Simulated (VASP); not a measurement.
# YNi5 (P6/mmm) in VASP: relaxation of cell and atoms with PBEsol+U

Aim: the relaxation of cell and atoms of YNi5 with PBEsol+U.

Program: VASP 6.6.1. These are calculated values, not measurements. Logs are shortened: lines on timing, memory, paths and dates and some standing lists are left out, and cuts for length are marked.

## (1) The cell of the first run

Symmetry: P6/mmm, No. 191, hexagonal system. The conventional cell has a = 4.880 Å, b = 4.880 Å, c = 3.980 Å, α = 90.00°, β = 90.00°, γ = 120.00°. Within 3.7 Å of Y (site symmetry 6/mmm) lie 18 Ni at 2.82 to 3.15 Å. Within 3.2 Å of Ni (site symmetry mmm) lie 8 Ni at 2.44 Å and 4 Y at 3.15 Å. Within 3.2 Å of Ni (site symmetry -6m2) lie 9 Ni at 2.44 to 2.82 Å and 3 Y at 2.82 Å.

## (2) Relaxation of cell and atoms, PBEsol+U, collinear spin, ferromagnetic start

Input file INCAR:

```
SYSTEM = YNi5
ALGO = Normal
EDIFF = 1E-7
EDIFFG = -0.005
ENCUT = 600
GGA = PS
IBRION = 2
ISIF = 3
ISMEAR = 0
ISPIN = 2
KPAR = 4
LASPH = .True.
LCHARG = .False.
LDAU = .True.
LDAUJ = 0 0
LDAUL = -1 2
LDAUPRINT = 1
LDAUTYPE = 2
LDAUU = 0 6.2
LMAXMIX = 4
LORBIT = 11
LREAL = .False.
LWAVE = .False.
MAGMOM = 0 2 2 2 2 2
NELM = 150
NSW = 80
PREC = Accurate
SIGMA = 0.1
```

Input file KPOINTS:

```
k-points
0
Gamma
  9 9 8
  0 0 0
```

Input file POSCAR:

```
YNi5
1.0
    4.8800000000      0.0000000000      0.0000000000
   -2.4400000000      4.2262039705      0.0000000000
    0.0000000000      0.0000000000      3.9800000000
Y Ni
1 5
Direct
    0.0000000000      0.0000000000      0.0000000000
    0.5000000000      0.0000000000      0.5000000000
    0.5000000000      0.5000000000      0.5000000000
    0.0000000000      0.5000000000      0.5000000000
    0.3333333333      0.6666666667      0.0000000000
    0.6666666667      0.3333333333      0.0000000000
```

Potentials or basis: VASP PAW PBE potentials, release 64 (Y_sv, Ni).

Run with:

```
$ cat potpaw_PBE.64/Y_sv/POTCAR potpaw_PBE.64/Ni/POTCAR > POTCAR
$ mpirun -np 4 vasp_std > vasp.out
```

OUTCAR:

```text
SYSTEM = YNi5
   EDIFF = 1E-7
   EDIFFG = -0.005
   ENCUT = 600
   GGA = PS
   IBRION = 2
   ISIF = 3
   ISMEAR = 0
   ISPIN = 2
   LASPH = .True.
   LORBIT = 11
   LREAL = .False.
   NELM = 150
   NSW = 80
   PREC = Accurate

 ion  position               nearest neighbor table
   1  0.000  0.000  0.000-   5 2.82   6 2.82   6 2.82   5 2.82   6 2.82   5 2.82   2 3.15   2 3.15
                             2 3.15   2 3.15   4 3.15   4 3.15   4 3.15   3 3.15   3 3.15   4 3.15
   2  0.500  0.000  0.500-   5 2.44   6 2.44   5 2.44   6 2.44   3 2.44   4 2.44   3 2.44   4 2.44
                             1 3.15   1 3.15   1 3.15   1 3.15
   3  0.500  0.500  0.500-   5 2.44   6 2.44   5 2.44   6 2.44   4 2.44   4 2.44   2 2.44   2 2.44
                             1 3.15   1 3.15   1 3.15   1 3.15
   4  0.000  0.500  0.500-   5 2.44   6 2.44   5 2.44   6 2.44   3 2.44   3 2.44   2 2.44   2 2.44
                             1 3.15   1 3.15   1 3.15   1 3.15
   5  0.333  0.667  0.000-   4 2.44   4 2.44   2 2.44   2 2.44   3 2.44   3 2.44   1 2.82   6 2.82
                             6 2.82   1 2.82   1 2.82   6 2.82
   6  0.667  0.333  0.000-   4 2.44   4 2.44   2 2.44   2 2.44   3 2.44   3 2.44   5 2.82   1 2.82
                             5 2.82   1 2.82   1 2.82   5 2.82

  LATTYP: Found a hexagonal cell.
 ALAT       =     4.8800000000
 C/A-ratio  =     0.8155737705

  Lattice vectors:

 A1 = (   4.8800000000,   0.0000000000,   0.0000000000)
 A2 = (  -2.4400000000,   4.2262039705,   0.0000000000)
 A3 = (   0.0000000000,   0.0000000000,   3.9800000000)

Analysis of symmetry for initial positions (statically):
=====================================================================
 Subroutine PRICEL returns:
 Original cell was already a primitive cell.

 Routine SETGRP: Setting up the symmetry group for a
 hexagonal supercell.

 Subroutine GETGRP returns: Found 24 space group operations
 (whereof 24 operations were pure point group operations)
 out of a pool of 24 trial point group operations.

The static configuration has the point symmetry D_6h.

Analysis of symmetry for dynamics (positions and initial velocities):
=====================================================================
 Subroutine PRICEL returns:
 Original cell was already a primitive cell.
[... 158 lines left out ...]
   J (eV)           for each species LDAUJ =   0.0  0.0
   GGA     = PS    functional components
   LHFCALC =     F    Hartree Fock is set to
   AEXX    =    0.0000 exact exchange contribution
   IVDW    =     0    specifies the selected vdW correction
   LEPSILON=     F    determine dielectric tensor
   LRPA    =     F    only Hartree local field effects (RPA)
 conjugate gradient relaxation of ions
 spin polarized calculation
 Gauss-broadening in eV      SIGMA  =   0.10
  energy-cutoff  :      600.00
  volume of cell :       82.08
 maximum number of plane-waves:      2764
 NGX is ok and might be reduce to    40
   NGX = 19   NGY = 19   NGZ = 15

--------------------------------------- Ionic step        1  -------------------------------------------

 number of electron      61.0000000 magnetization      10.0000000

 number of electron      60.9999974 magnetization       2.5623601

 Free energy of the ion-electron system (eV)
  ---------------------------------------------------
  ext. energy  EPLUGINS =         0.00000000
  ---------------------------------------------------
  free energy    TOTEN  =       -21.35988870 eV

  energy without entropy =      -21.34523410  energy(sigma->0) =      -21.35256140

------------------------ aborting loop because EDIFF is reached ----------------------------------------

  FORCE on cell =-STRESS in cart. coord.  units (eV):
  Direction    XX          YY          ZZ          XY          YZ          ZX
  --------------------------------------------------------------------------------------
  -------------------------------------------------------------------------------------
  Total       -3.2846362     -3.2846362     -1.4225747      0.0000000     -0.0000000      0.0000000
  in kB      -64.1127659    -64.1127659    -27.7672140      0.0000000     -0.0000000      0.0000000
  external PRESSURE =     -51.9975819 kB  Pullay stress =       0.0000000 kB
[... 101 lines left out ...]
  FREE ENERGIE OF THE ION-ELECTRON SYSTEM (eV)
  ---------------------------------------------------
  free  energy   TOTEN  =       -21.5463214138 eV

  energy  without entropy=      -21.5366517609  energy(sigma->0) =      -21.54148659

[... ionic steps 4 to 12 ...]

--------------------------------------- Ionic step       13  -------------------------------------------

 number of electron      60.9999983 magnetization       1.6656118

------------------------ aborting loop because EDIFF is reached ----------------------------------------
[... 240 lines left out ...]
--------------------------------------- Ionic step       15  -------------------------------------------

 number of electron      60.9999983 magnetization       1.6645501

 Free energy of the ion-electron system (eV)
  ---------------------------------------------------
  ext. energy  EPLUGINS =         0.00000000
  ---------------------------------------------------
  free energy    TOTEN  =       -21.57056267 eV

  energy without entropy =      -21.56027809  energy(sigma->0) =      -21.56542038

 E-fermi :   7.4852     XC(G=0): -12.7602

 val. band max:        7.4721546714   @ k =   0.3333   0.1111   0.5000
 cond. band min:       7.4940960518   @ k =   0.4444   0.0000   0.3750
 fundamental gap:      0.0219413805
 Fermi energy:         7.4852428332

 spin component 1

 k-point     1 :       0.0000    0.0000    0.0000
  band No.  band energies     occupation
      1     -34.2427      1.00000
      2     -14.3395      1.00000
      3     -14.3395      1.00000
      4     -14.2851      1.00000
      5      -0.1337      1.00000
      6       1.6066      1.00000
[... 2140 lines left out ...]
  FREE ENERGIE OF THE ION-ELECTRON SYSTEM (eV)
  ---------------------------------------------------
  free  energy   TOTEN  =       -21.5705626661 eV

  energy  without entropy=      -21.5602780940  energy(sigma->0) =      -21.56542038

 reached required accuracy - stopping structural energy minimisation

 total charge

# of ion       s       p       d       f       tot
--------------------------------------------------
    1        2.245   6.429   1.046   0.071   9.791
    2        0.542   0.465   8.611   0.000   9.618
    3        0.542   0.465   8.611   0.000   9.618
    4        0.542   0.465   8.611   0.000   9.618
    5        0.538   0.405   8.824   0.000   9.767
    6        0.538   0.405   8.824   0.000   9.767
--------------------------------------------------
tot          4.948   8.634  44.527   0.071  58.180

 magnetization (x)

# of ion       s       p       d       f       tot
--------------------------------------------------
    1       -0.000  -0.032  -0.089  -0.004  -0.126
    2       -0.003  -0.021   0.688   0.000   0.663
    3       -0.003  -0.021   0.688   0.000   0.663
    4       -0.003  -0.021   0.688   0.000   0.663
    5       -0.028  -0.034   0.016   0.000  -0.046
    6       -0.028  -0.034   0.016   0.000  -0.046
--------------------------------------------------
tot         -0.065  -0.163   2.006  -0.004   1.773
```

OSZICAR:

```text
N       E                     dE             d eps       ncg     rms          rms(c)
DAV:   1     0.507413051136E+03    0.50741E+03   -0.30825E+04  9840   0.222E+03
DAV:   2     0.265456632719E+02   -0.48087E+03   -0.45858E+03  9840   0.430E+02
DAV:   3    -0.196329889022E+02   -0.46179E+02   -0.44276E+02 10767   0.162E+02
[... 206 lines left out ...]
DAV:   6    -0.215705616061E+02    0.12605E-05   -0.92128E-06 13130   0.232E-02    0.388E-02
DAV:   7    -0.215705616425E+02   -0.36384E-07   -0.11715E-06 12556   0.811E-03    0.299E-02
DAV:   8    -0.215705619987E+02   -0.35613E-06   -0.30688E-06 14638   0.216E-02    0.891E-03
DAV:   9    -0.215705625996E+02   -0.60090E-06   -0.18033E-06 15873   0.118E-02    0.457E-03
DAV:  10    -0.215705626661E+02   -0.66516E-07   -0.17852E-07  7588   0.378E-03
  15 F= -.21570563E+02 E0= -.21565420E+02  d E =-.166147E-04  mag=     1.6646
```

CONTCAR:

```text
YNi5
   1.00000000000000
     4.6655950636453349    0.0000000000000000   -0.0000000000000000
    -2.3327975318226675    4.0405238489158810    0.0000000000000000
    -0.0000000000000000   -0.0000000000000000    3.9743316109439841
  Y               Ni
     1     5
Direct
     0.0000000000000000    0.0000000000000000    0.0000000000000000
     0.5000000000000000    0.0000000000000000    0.5000000000000000
     0.5000000000000000    0.5000000000000000    0.5000000000000000
     0.0000000000000000    0.5000000000000000    0.5000000000000000
     0.3333333332999970    0.6666666667000030    0.0000000000000000
     0.6666666667000030    0.3333333332999970    0.0000000000000000

  0.00000000E+00  0.00000000E+00  0.00000000E+00
  0.00000000E+00  0.00000000E+00  0.00000000E+00
  0.00000000E+00  0.00000000E+00  0.00000000E+00
  0.00000000E+00  0.00000000E+00  0.00000000E+00
  0.00000000E+00  0.00000000E+00  0.00000000E+00
  0.00000000E+00  0.00000000E+00  0.00000000E+00
```

It took 47 min on 4 MPI ranks of AMD EPYC 7R43 (Zen 3), shared host; peak memory 0.54 GiB.

Results:

```
Free energy                                           : -21.5706 eV
Relaxed volume                                        : 12.49 Å³/atom
Relaxed cell                                          : a = 4.666 Å, b = 4.666 Å, c = 3.974 Å, α = 90.00°, β = 90.00°, γ = 120.00°
Space group after relaxing (to 0.05 Å)                : P6/mmm (No. 191)
Energy gained by relaxing                             : 35.1 meV/atom
Ionic steps                                           : 15
Pressure after relaxing                               : 0.0 GPa
Net moment                                            : 1.66 μB per cell
Site moments                                          : Y -0.13; Ni +0.66, -0.05 μB
Valence electrons inside the program's atomic spheres : Y 9.79; Ni 9.62, 9.77
```

Step by step:
```tsv
step	energy change (eV)	largest force (eV/Å)	pressure (GPa)	volume (Å³)
1	0.0000	0.0000	-5.20	82.08
2	-0.1670	0.0000	-3.31	76.91
3	-0.1864	0.0000	3.21	73.24
4	-0.1976	0.0000	0.42	74.67
5	-0.1976	0.0000	0.71	74.53
6	-0.2095	0.0000	0.70	74.55
7	-0.2098	0.0000	0.73	74.55
8	-0.2101	0.0000	-0.55	75.24
9	-0.2107	0.0000	0.08	74.92
10	-0.2107	0.0000	0.10	74.96
11	-0.2105	0.0000	-0.33	75.10
12	-0.2106	0.0000	-0.10	74.99
13	-0.2107	0.0000	-0.17	74.98
14	-0.2106	0.0000	0.22	74.83
15	-0.2107	0.0000	0.00	74.92
```

Final structure:
```
CELL_PARAMETERS angstrom
4.66560 0.00000 0.00000
-2.33280 4.04052 0.00000
0.00000 0.00000 3.97433
ATOMIC_POSITIONS crystal
Y 0.00000 0.00000 0.00000
Ni 0.50000 0.00000 0.50000
Ni 0.50000 0.50000 0.50000
Ni 0.00000 0.50000 0.50000
Ni 0.33333 0.66667 0.00000
Ni 0.66667 0.33333 0.00000
```

Eigenvalues of the final occupation matrices:
```csv
site,spin,trace,eigenvalues
site 2 d,1,4.67,0.91 0.93 0.94 0.94 0.94
site 2 d,2,3.98,0.32 0.89 0.92 0.92 0.93
site 3 d,1,4.67,0.91 0.93 0.94 0.94 0.94
site 3 d,2,3.98,0.32 0.89 0.92 0.92 0.93
site 4 d,1,4.67,0.91 0.93 0.94 0.94 0.94
site 4 d,2,3.98,0.32 0.89 0.92 0.92 0.93
site 5 d,1,4.44,0.87 0.87 0.90 0.90 0.90
site 5 d,2,4.42,0.86 0.87 0.87 0.91 0.91
site 6 d,1,4.44,0.87 0.87 0.90 0.90 0.90
site 6 d,2,4.42,0.86 0.87 0.87 0.91 0.91
```

Caveat: the PAW data sets were made with another functional, which shifts forces and pressure a little; the U is typed as a test and isn't derived for this compound.
